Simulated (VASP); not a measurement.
# AlRh (Pm-3m) in VASP: notebook

AlRh is run at these levels: r2SCAN; tasks: single point, relaxation of cell and atoms.

Everything below comes from runs of VASP 6.6.1. Logs are shortened: lines on timing, memory, paths and dates and some standing lists are left out, and cuts for length are marked.

### Step 1. The cell of the first run

Symmetry: Pm-3m, No. 221, cubic system. The conventional cell has a = 2.978 Å, b = 2.978 Å, c = 2.978 Å, α = 90.00°, β = 90.00°, γ = 90.00°. Within 3.4 Å of Al (site symmetry m-3m) lie 8 Rh at 2.58 Å and 6 Al at 2.98 Å. Rh (site symmetry m-3m) has 8 Al at 2.58 Å and 6 Rh at 2.98 Å within 3.4 Å.

### Step 2. Single point, r2SCAN

Contents of POSCAR:

```
AlRh
1.0
    2.9778579175      0.0000000000      0.0000000000
    0.0000000000      2.9778579175      0.0000000000
    0.0000000000      0.0000000000      2.9778579175
Al Rh
1 1
Direct
    0.0000000000      0.0000000000      0.0000000000
    0.5000000000      0.5000000000      0.5000000000
```

Contents of INCAR.step1:

```
  PREC = Accurate
  ENCUT = 520
  ISMEAR = -1
  SIGMA = 0.05
  LREAL = False
  LASPH = True
  NELM = 80
  NBANDS = 16
  GGA = PE
  ALGO = Normal
  EDIFF = 1E-4
  LWAVE = True
  LCHARG = False
```

Contents of INCAR.step2:

```
  PREC = Accurate
  ENCUT = 520
  EDIFF = 1E-7
  ISMEAR = -1
  SIGMA = 0.05
  LREAL = False
  LASPH = True
  NELM = 80
  ALGO = Normal
  ISIF = 2
  LWAVE = False
  LCHARG = False
  METAGGA = R2SCAN
  LMIXTAU = True
  NBANDS = 16
  ISTART = 1
```

Contents of KPOINTS:

```
Automatic mesh
0
Gamma
  16 16 16
```

Potentials or basis: VASP PAW PBE potentials, release 64 (Al, Rh_pv).

Command:

```console
cat potpaw_PBE.64/Al/POTCAR potpaw_PBE.64/Rh_pv/POTCAR > POTCAR
cp INCAR.step1 INCAR
mpirun -np 1 vasp_std > vasp.out
cp INCAR.step2 INCAR
mpirun -np 1 vasp_std > vasp.out
```

OUTCAR:

```text
PREC = Accurate
   ENCUT = 520
   EDIFF = 1E-7
   ISMEAR = -1
   LREAL = False
   LASPH = True
   NELM = 80
   ISIF = 2
   METAGGA = R2SCAN
   ISTART = 1

 ion  position               nearest neighbor table
   1  0.000  0.000  0.000-   2 2.58   2 2.58   2 2.58   2 2.58   2 2.58   2 2.58   2 2.58   2 2.58

   2  0.500  0.500  0.500-   1 2.58   1 2.58   1 2.58   1 2.58   1 2.58   1 2.58   1 2.58   1 2.58

  LATTYP: Found a simple cubic cell.
 ALAT       =     2.9778579175

  Lattice vectors:

 A1 = (   2.9778579175,   0.0000000000,   0.0000000000)
 A2 = (   0.0000000000,   2.9778579175,   0.0000000000)
 A3 = (   0.0000000000,   0.0000000000,   2.9778579175)

Analysis of symmetry for initial positions (statically):
=====================================================================
 Subroutine PRICEL returns:
 Original cell was already a primitive cell.

 Routine SETGRP: Setting up the symmetry group for a
 simple cubic supercell.

 Subroutine GETGRP returns: Found 48 space group operations
 (whereof 48 operations were pure point group operations)
 out of a pool of 48 trial point group operations.

The static configuration has the point symmetry O_h .

Analysis of symmetry for dynamics (positions and initial velocities):
=====================================================================
 Subroutine PRICEL returns:
 Original cell was already a primitive cell.

 Routine SETGRP: Setting up the symmetry group for a
 simple cubic supercell.

 Subroutine GETGRP returns: Found 48 space group operations
 (whereof 48 operations were pure point group operations)
 out of a pool of 48 trial point group operations.

The dynamic configuration has the point symmetry O_h .

 Subroutine INISYM returns: Found 48 space group operations
 (whereof 48 operations are pure point group operations),
 and found     1 'primitive' translations

----------------------------------------------------------------------------------------

                                     Primitive cell

  volume of cell :      26.4066

  direct lattice vectors                    reciprocal lattice vectors
     2.977857918  0.000000000  0.000000000     0.335811858  0.000000000  0.000000000
     0.000000000  2.977857918  0.000000000     0.000000000  0.335811858  0.000000000
     0.000000000  0.000000000  2.977857918     0.000000000  0.000000000  0.335811858

  length of vectors
     2.977857918  2.977857918  2.977857918     0.335811858  0.335811858  0.335811858

  position of ions in fractional coordinates (direct lattice)
     0.000000000  0.000000000  0.000000000
     0.500000000  0.500000000  0.500000000

  ion indices of the primitive-cell ions
   primitive index   ion index
                 1           1
                 2           2

----------------------------------------------------------------------------------------

 KPOINTS: Automatic mesh

Automatic generation of k-mesh.
 Grid dimensions read from file:
 generate k-points for:   16   16   16

 Generating k-lattice:

  Cartesian coordinates                     Fractional coordinates (reciprocal lattice)
     0.020988241  0.000000000  0.000000000     0.062500000  0.000000000  0.000000000
     0.000000000  0.020988241  0.000000000     0.000000000  0.062500000  0.000000000
     0.000000000  0.000000000  0.020988241     0.000000000  0.000000000  0.062500000

  Length of vectors
     0.020988241  0.020988241  0.020988241

  Shift w.r.t. Gamma in fractional coordinates (k-lattice)
     0.000000000  0.000000000  0.000000000

 Subroutine IBZKPT returns following result:
 ===========================================

 Found    165 irreducible k-points:

 Following reciprocal coordinates:
            Coordinates               Weight
  0.000000  0.000000  0.000000      1.000000
  0.062500  0.000000  0.000000      6.000000
  0.125000  0.000000  0.000000      6.000000
  0.187500  0.000000  0.000000      6.000000
  0.250000  0.000000  0.000000      6.000000
  0.312500  0.000000  0.000000      6.000000
[... 16 lines left out ...]
  0.437500  0.125000  0.000000     24.000000
  0.500000  0.125000  0.000000     12.000000
 [... further k-points ...]
   k-points           NKPTS =    165   k-points in BZ     NKDIM =    165   number of bands    NBANDS=     16
   number of dos      NEDOS =    301   number of ions     NIONS =      2
   total plane-waves  NPLWV =  13824
   dimension x,y,z NGX =    24 NGY =   24 NGZ =   24
   dimension x,y,z NGXF=    48 NGYF=   48 NGZF=   48
   ions per type =               1   1
   NGX,Y,Z   is equivalent  to a cutoff of  13.40, 13.40, 13.40 a.u.
   NGXF,Y,Z  is equivalent  to a cutoff of  26.80, 26.80, 26.80 a.u.
 SYSTEM =  unknown system
   PREC   = accura    normal or accurate (medium, high low for compatibility)
   ISTART =      1    job   : 0-new  1-cont  2-samecut
   ICHARG =      0    charge: 1-file 2-atom 10-const
   ISPIN  =      1    spin polarized calculation?
   LNONCOLLINEAR =      F non collinear calculations
   LSORBIT =      F    spin-orbit coupling
   LASPH  =      T    aspherical Exc in radial PAW
   ENCUT  =  520.0 eV  38.22 Ry    6.18 a.u.   5.54  5.54  5.54*2*pi/ulx,y,z
   NELM   =     80;   NELMIN=  2; NELMDL=  0     # of ELM steps
   EDIFF  = 0.1E-06   stopping-criterion for ELM
   LREAL  =      F    real-space projection
   EDIFFG = 0.1E-05   stopping-criterion for IOM
   NSW    =      0    number of steps for IOM
   IBRION =     -1    ionic relax: 0-MD 1-quasi-New 2-CG
   NFREE  =      0    steps in history (QN), initial steepest desc. (CG)
   ISIF   =      2    stress and relaxation
   ISYM   =      2    0-nonsym 1-usesym 2-fastsym
   POTIM  = 0.5000    time-step for ionic-motion
   TEBEG  =    0.0;   TEEND  =   0.0 temperature during run
   PSTRESS=    0.0 pullay stress
   NELECT =      18.0000    total number of electrons
   NUPDOWN=      -1.0000    fix difference up-down
   EMIN   =  10.00;   EMAX   =-10.00  energy-range for DOS
   EFERMI =   0.00;   METHOD = LEGACY
   ISMEAR =    -1;   SIGMA  =   0.05  broadening in eV -4-tet -1-fermi 0-gaus
   EFERMI_NEDOS =   21; number of points for ismear=-14 and -15
   IALGO  =     38    algorithm
   IMIX   =      4    mixing-type and parameters
     AMIX     =   0.40;   BMIX     =  1.00
     AMIX_MAG =   1.60;   BMIX_MAG =  1.00
  volume/ion in A,a.u.               =      13.20        89.10
  Fermi-wavevector in a.u.,A,eV,Ry     =   1.440771  2.722663 28.243269  2.075822
  Thomas-Fermi vector in A             =   2.559478
   LORBIT       =      0    0 simple, 1 ext, 2 COOP (PROOUT), +10 PAW based schemes
   METAGGA = R2SCAN    functional components
   LHFCALC =     F    Hartree Fock is set to
   AEXX    =    0.0000 exact exchange contribution
   IVDW    =     0    specifies the selected vdW correction
   LEPSILON=     F    determine dielectric tensor
   LRPA    =     F    only Hartree local field effects (RPA)
 non-spin polarized calculation
  energy-cutoff  :      520.00
  volume of cell :       26.41
 maximum number of plane-waves:       739
 NGX is ok and might be reduce to    24
   NGX = 11   NGY = 11   NGZ = 11

 number of electron      17.9999996 magnetization

 Free energy of the ion-electron system (eV)
  ---------------------------------------------------
  ext. energy  EPLUGINS =         0.00000000
  ---------------------------------------------------
  free energy    TOTEN  =       -33.22386744 eV

  energy without entropy =      -33.21979273  energy(sigma->0) =      -33.22183008

 E-fermi :  11.6380     XC(G=0): -13.6874

 val. band max:       11.6133425241   @ k =   0.5000   0.4375   0.1875
 cond. band min:      11.6424761732   @ k =   0.5000   0.3750   0.1250
 fundamental gap:      0.0291336491
 Fermi energy:        11.6379787450

 k-point     1 :       0.0000    0.0000    0.0000
  band No.  band energies     occupation
      1     -36.6534      2.00000
      2     -36.6534      2.00000
      3     -36.6534      2.00000
      4       0.1673      2.00000
      5       6.3917      2.00000
      6       6.3917      2.00000
[... 8 lines left out ...]
     15      26.7204      0.00000
     16      29.5450      0.00000

 k-point     2 :       0.0625    0.0000    0.0000
  band No.  band energies     occupation
      1     -36.6597      2.00000
      2     -36.6528      2.00000
      3     -36.6528      2.00000
      4       0.2459      2.00000
      5       6.4172      2.00000
      6       6.4179      2.00000
[... 8 lines left out ...]
     15      26.9616      0.00000
     16      29.5454      0.00000

 k-point     3 :       0.1250    0.0000    0.0000
  band No.  band energies     occupation
      1     -36.6776      2.00000
      2     -36.6513      2.00000
      3     -36.6513      2.00000
      4       0.4791      2.00000
      5       6.4827      2.00000
      6       6.4911      2.00000
[... 8 lines left out ...]
     15      27.7148      0.00000
     16      29.5467      0.00000

 k-point     4 :       0.1875    0.0000    0.0000
  band No.  band energies     occupation
      1     -36.7044      2.00000
      2     -36.6491      2.00000
      3     -36.6491      2.00000
      4       0.8595      2.00000
      5       6.5414      2.00000
      6       6.6052      2.00000
[... 8 lines left out ...]
     15      28.9710      0.00000
     16      29.1081      0.00000
[... 324 lines left out ...]
 k-point    22 :       0.3750    0.1250    0.0000
  band No.  band energies     occupation
      1     -36.7910      2.00000
      2     -36.6649      2.00000
      3     -36.6394      2.00000
      4       2.9708      2.00000
      5       5.9056      2.00000
      6       7.1578      2.00000
[... 8 lines left out ...]
     15      25.3971      0.00000
     16      26.2103      0.00000

 k-point    23 :       0.4375    0.1250    0.0000
  band No.  band energies     occupation
      1     -36.8085      2.00000
      2     -36.6633      2.00000
      3     -36.6379      2.00000
      4       3.7314      2.00000
      5       5.2615      2.00000
      6       7.2645      2.00000
[... 8 lines left out ...]
     15      24.3121      0.00000
     16      26.6072      0.00000

 k-point    24 :       0.5000    0.1250    0.0000
  band No.  band energies     occupation
      1     -36.8146      2.00000
      2     -36.6628      2.00000
      3     -36.6373      2.00000
      4       4.4634      2.00000
      5       4.5638      2.00000
      6       7.3054      2.00000
[... 8 lines left out ...]
     15      23.5727      0.00000
     16      26.7697      0.00000

 [... further k-points ...]

------------------------ aborting loop because EDIFF is reached ----------------------------------------

  FORCE on cell =-STRESS in cart. coord.  units (eV):
  Direction    XX          YY          ZZ          XY          YZ          ZX
  --------------------------------------------------------------------------------------
  -------------------------------------------------------------------------------------
  Total        0.0126793      0.0126793      0.0126793     -0.0000000     -0.0000000     -0.0000000
  in kB        0.7692990      0.7692990      0.7692990     -0.0000000     -0.0000000     -0.0000000
  external PRESSURE =       0.7692990 kB  Pullay stress =       0.0000000 kB

 VOLUME and BASIS-vectors are now :
 -----------------------------------------------------------------------------
  energy-cutoff  :      520.00
  volume of cell :       26.41
      direct lattice vectors                 reciprocal lattice vectors
     2.977857918  0.000000000  0.000000000     0.335811858  0.000000000  0.000000000
     0.000000000  2.977857918  0.000000000     0.000000000  0.335811858  0.000000000
     0.000000000  0.000000000  2.977857918     0.000000000  0.000000000  0.335811858

 POSITION                                       TOTAL-FORCE (eV/Angst)
 -----------------------------------------------------------------------------------
      0.00000      0.00000      0.00000         0.000000      0.000000      0.000000
      1.48893      1.48893      1.48893         0.000000      0.000000      0.000000
 -----------------------------------------------------------------------------------
    total drift:                                0.000000     -0.000000     -0.000000

  FREE ENERGIE OF THE ION-ELECTRON SYSTEM (eV)
  ---------------------------------------------------
  free  energy   TOTEN  =       -33.2238674354 eV

  energy  without entropy=      -33.2197927254  energy(sigma->0) =      -33.22183008
```

Wall time 3.5 min (1 thread of Intel Xeon 8259CL, shared host); peak memory 0.2 GiB.

Results:

```yaml
Free_energy: -33.2239 eV
Pressure: 0.1 GPa
Band_gap_on_the_k_mesh: zero (bands 9 and 10 overlap by 2.99 eV)
```

Caveat: the PAW data sets were made with another functional, which shifts forces and pressure a little.

### Step 3. Single point, r2SCAN

Contents of POSCAR:

```
AlRh
1.0
    2.9779066087      0.0000000000      0.0000000000
    0.0000000000      2.9779066087      0.0000000000
    0.0000000000      0.0000000000      2.9779066087
Al Rh
1 1
Direct
    0.0000000000      0.0000000000      0.0000000000
    0.5000000000      0.5000000000      0.5000000000
```

Contents of INCAR.step1:

```
ALGO = Normal
EDIFF = 1E-4
ENCUT = 520
GGA = PE
ISMEAR = -4
LASPH = T
LCHARG = F
LREAL = F
LWAVE = T
NBANDS = 16
NELM = 80
PREC = Accurate
SIGMA = 0.1
```

Contents of INCAR.step2:

```
ALGO = Normal
EDIFF = 1E-6
ENCUT = 520
ISIF = 2
ISMEAR = -4
ISTART = 1
LASPH = T
LCHARG = T
LELF = T
LMIXTAU = T
LREAL = F
LVHAR = T
LWAVE = F
METAGGA = R2SCAN
NBANDS = 16
NELM = 80
PREC = Accurate
SIGMA = 0.1
```

Contents of KPOINTS:

```
k-points
0
Gamma
  16 16 16
```

Potentials or basis: VASP PAW PBE potentials, release 64 (Al, Rh_pv).

Command:

```console
cat potpaw_PBE.64/Al/POTCAR potpaw_PBE.64/Rh_pv/POTCAR > POTCAR
cp INCAR.step1 INCAR
mpirun -np 1 vasp_std > vasp.out
cp INCAR.step2 INCAR
mpirun -np 1 vasp_std > vasp.out
```

Wall time 3.2 min (1 thread of Intel Xeon 8259CL, shared host); peak memory 0.2 GiB.

The run converged. Its results:

```yaml
Free_energy: -33.2067 eV
Pressure: 0.1 GPa
Band_gap_on_the_k_mesh: zero (bands 9 and 10 overlap by 3.00 eV)
```

Levels at points of the mesh, in eV from the Fermi level:
| k point | band 5 | band 6 | band 7 | band 8 | band 9 | band 10 | band 11 | band 12 | band 13 | band 14 |
| --- | --- | --- | --- | --- | --- | --- | --- | --- | --- | --- |
| (0.00, 0.00, 0.00) | -5.26 | -5.26 | -1.93 | -1.93 | -1.93 | 5.35 | 5.35 | 5.35 | 9.88 | 9.88 |
| (0.50, 0.00, 0.00) | -7.01 | -4.51 | -3.50 | -3.50 | -1.71 | 0.28 | 6.82 | 10.41 | 10.41 | 12.15 |
| (0.50, 0.50, 0.00) | -4.76 | -3.13 | -3.13 | -2.80 | -2.80 | -0.60 | 3.62 | 4.70 | 10.57 | 14.36 |
| (0.50, 0.50, 0.50) | -6.34 | -6.34 | -0.52 | -0.52 | 2.27 | 2.89 | 2.89 | 2.89 | 6.94 | 6.94 |

Caveat: the PAW data sets were made with another functional, which shifts forces and pressure a little.

### Step 4. Single point, r2SCAN

Contents of POSCAR:

```
AlRh
1.0
    2.9777035801      0.0000000000      0.0000000000
    0.0000000000      2.9777035801      0.0000000000
    0.0000000000      0.0000000000      2.9777035801
Al Rh
1 1
Direct
    0.0000000000      0.0000000000      0.0000000000
    0.5000000000      0.5000000000      0.5000000000
```

Contents of INCAR.step1:

```
SYSTEM = AlRh
  ALGO = Normal
  EDIFF = 1E-4
  ENCUT = 520
  GGA = PE
  ISMEAR = -1
  LASPH = .TRUE.
  LCHARG = .FALSE.
  LREAL = .FALSE.
  LWAVE = .TRUE.
  NBANDS = 16
  NELM = 60
  PREC = Accurate
  SIGMA = 0.05
```

Contents of INCAR.step2:

```
SYSTEM = AlRh
  ALGO = Normal
  EDIFF = 1E-6
  ENCUT = 520
  ISIF = 2
  ISMEAR = -1
  ISTART = 1
  LASPH = .TRUE.
  LCHARG = .FALSE.
  LMIXTAU = .TRUE.
  LREAL = .FALSE.
  LWAVE = .FALSE.
  METAGGA = R2SCAN
  NBANDS = 16
  NELM = 60
  PREC = Accurate
  SIGMA = 0.05
```

Contents of KPOINTS:

```
k-points
0
G
  24 24 24
  0 0 0
```

Command:

```console
cat potpaw_PBE.64/Al/POTCAR potpaw_PBE.64/Rh_pv/POTCAR > POTCAR
cp INCAR.step1 INCAR
mpirun -np 1 vasp_std > vasp.out
cp INCAR.step2 INCAR
mpirun -np 1 vasp_std > vasp.out
```

It took 7.9 min on 1 thread of Intel Xeon 8259CL, shared host; peak memory 0.3 GiB.

The run converged. Its results:

```
Free energy            : -33.2238 eV
Pressure               : 0.1 GPa
Band gap on the k mesh : zero (bands 9 and 10 overlap by 3.03 eV)
```

Levels at points of the mesh, in eV from the Fermi level:
```csv
k point,band 6,band 7,band 8,band 9,band 10,band 11,band 12,band 13
"(0.00, 0.00, 0.00)",-5.24,-1.90,-1.90,-1.90,5.38,5.38,5.38,9.90
"(0.50, 0.00, 0.00)",-4.48,-3.47,-3.47,-1.68,0.31,6.84,10.44,10.44
"(0.50, 0.50, 0.00)",-3.10,-3.10,-2.77,-2.77,-0.56,3.65,4.73,10.60
"(0.50, 0.50, 0.50)",-6.31,-0.48,-0.48,2.30,2.92,2.92,2.92,6.97
```

Caveat: the PAW data sets were made with another functional, which shifts forces and pressure a little.

### Step 5. Relaxation of cell and atoms, r2SCAN

Contents of POSCAR:

```
AlRh
1.0
    2.9773224700      0.0000000000      0.0000000000
    0.0000000000      2.9773224700      0.0000000000
    0.0000000000      0.0000000000      2.9773224700
Al Rh
1 1
Direct
    0.0000000000      0.0000000000      0.0000000000
    0.5000000000      0.5000000000      0.5000000000
```

Contents of INCAR.step1:

```
SYSTEM = AlRh
ALGO = Normal ; EDIFF = 1E-4
ENCUT = 600 ; GGA = PE
ISMEAR = -1 ; LASPH = .TRUE.
LCHARG = .FALSE. ; LREAL = .FALSE.
LWAVE = .TRUE. ; NELM = 100
PREC = Accurate ; SIGMA = 0.05
```

Contents of INCAR.step2:

```
SYSTEM = AlRh
ALGO = Normal ; EDIFF = 1E-6
EDIFFG = -0.002 ; ENCUT = 600
IBRION = 2 ; ISIF = 3
ISMEAR = -1 ; ISTART = 1
LASPH = .TRUE. ; LCHARG = .FALSE.
LMIXTAU = .TRUE. ; LREAL = .FALSE.
LWAVE = .FALSE. ; METAGGA = R2SCAN
NELM = 100 ; NSW = 100
PREC = Accurate ; SIGMA = 0.05
```

Contents of KPOINTS:

```
k-points
0
G
  16 16 16
  0 0 0
```

Command:

```console
cat potpaw_PBE.64/Al/POTCAR potpaw_PBE.64/Rh_pv/POTCAR > POTCAR
cp INCAR.step1 INCAR
mpirun -np 1 vasp_std > vasp.out
cp INCAR.step2 INCAR
mpirun -np 1 vasp_std > vasp.out
```

Run time: 5.4 min. Hardware: 1 thread of Intel Xeon 8259CL, shared host; peak memory 0.21 GiB.

Results (log left out):

```
Free energy                           : -33.2223 eV
Relaxed volume                        : 13.20 Å³/atom
Relaxed cell                          : a = 2.978 Å, b = 2.978 Å, c = 2.978 Å, α = 90.00°, β = 90.00°, γ = 90.00°
Space group after relaxing (to 0.1 Å) : Pm-3m (No. 221)
Energy gained by relaxing             : 0.0 meV/atom
Ionic steps                           : 3
Pressure after relaxing               : 0.0 GPa
Band gap on the k mesh                : zero (bands 9 and 10 overlap by 2.99 eV)
```

Final structure:
```
Al Rh
1.0
     2.97782    0.00000    0.00000
     0.00000    2.97782    0.00000
     0.00000    0.00000    2.97782
Al Rh
1 1
Direct
  0.00000 0.00000 0.00000
  0.50000 0.50000 0.50000
```

Levels at points of the mesh, in eV from the Fermi level:
```
           k point  band 5  band 6  band 7  band 8  band 9  band 10  band 11  band 12  band 13
(0.00, 0.00, 0.00)   -5.25   -5.25   -1.91   -1.91   -1.91     5.36     5.36     5.36     9.89
(0.50, 0.00, 0.00)   -7.00   -4.49   -3.48   -3.48   -1.69     0.30     6.83    10.43    10.43
(0.50, 0.50, 0.00)   -4.74   -3.11   -3.11   -2.79   -2.79    -0.57     3.64     4.72    10.59
(0.50, 0.50, 0.50)   -6.32   -6.32   -0.49   -0.49    2.28     2.91     2.91     2.91     6.96
```

Caveat: the PAW data sets were made with another functional, which shifts forces and pressure a little.

### Step 6. Summary

```tsv
task	cell	k mesh	cutoff (eV)	smearing	gap on the mesh (eV)	pressure (GPa)
single point	a = 2.978 Å, 2 atoms	16 × 16 × 16	520	fermi-dirac 0.05 eV	none	0.1
single point	a = 2.978 Å, 2 atoms	16 × 16 × 16	520	tetrahedron	none	0.1
single point	a = 2.978 Å, 2 atoms	24 × 24 × 24	520	fermi-dirac 0.05 eV	none	0.1
relaxation of cell and atoms	relaxed from a = 2.977 Å, 2 atoms	16 × 16 × 16	600	fermi-dirac 0.05 eV	none	0.0
```

Alike in all rows: level r2SCAN; potentials or basis VASP PAW PBE potentials, release 64 (Al, Rh_pv); no spin polarisation.

Caveats: the PAW data sets were made with another functional, which shifts forces and pressure a little.

Absolute energies hang on the potentials; compare differences alone.
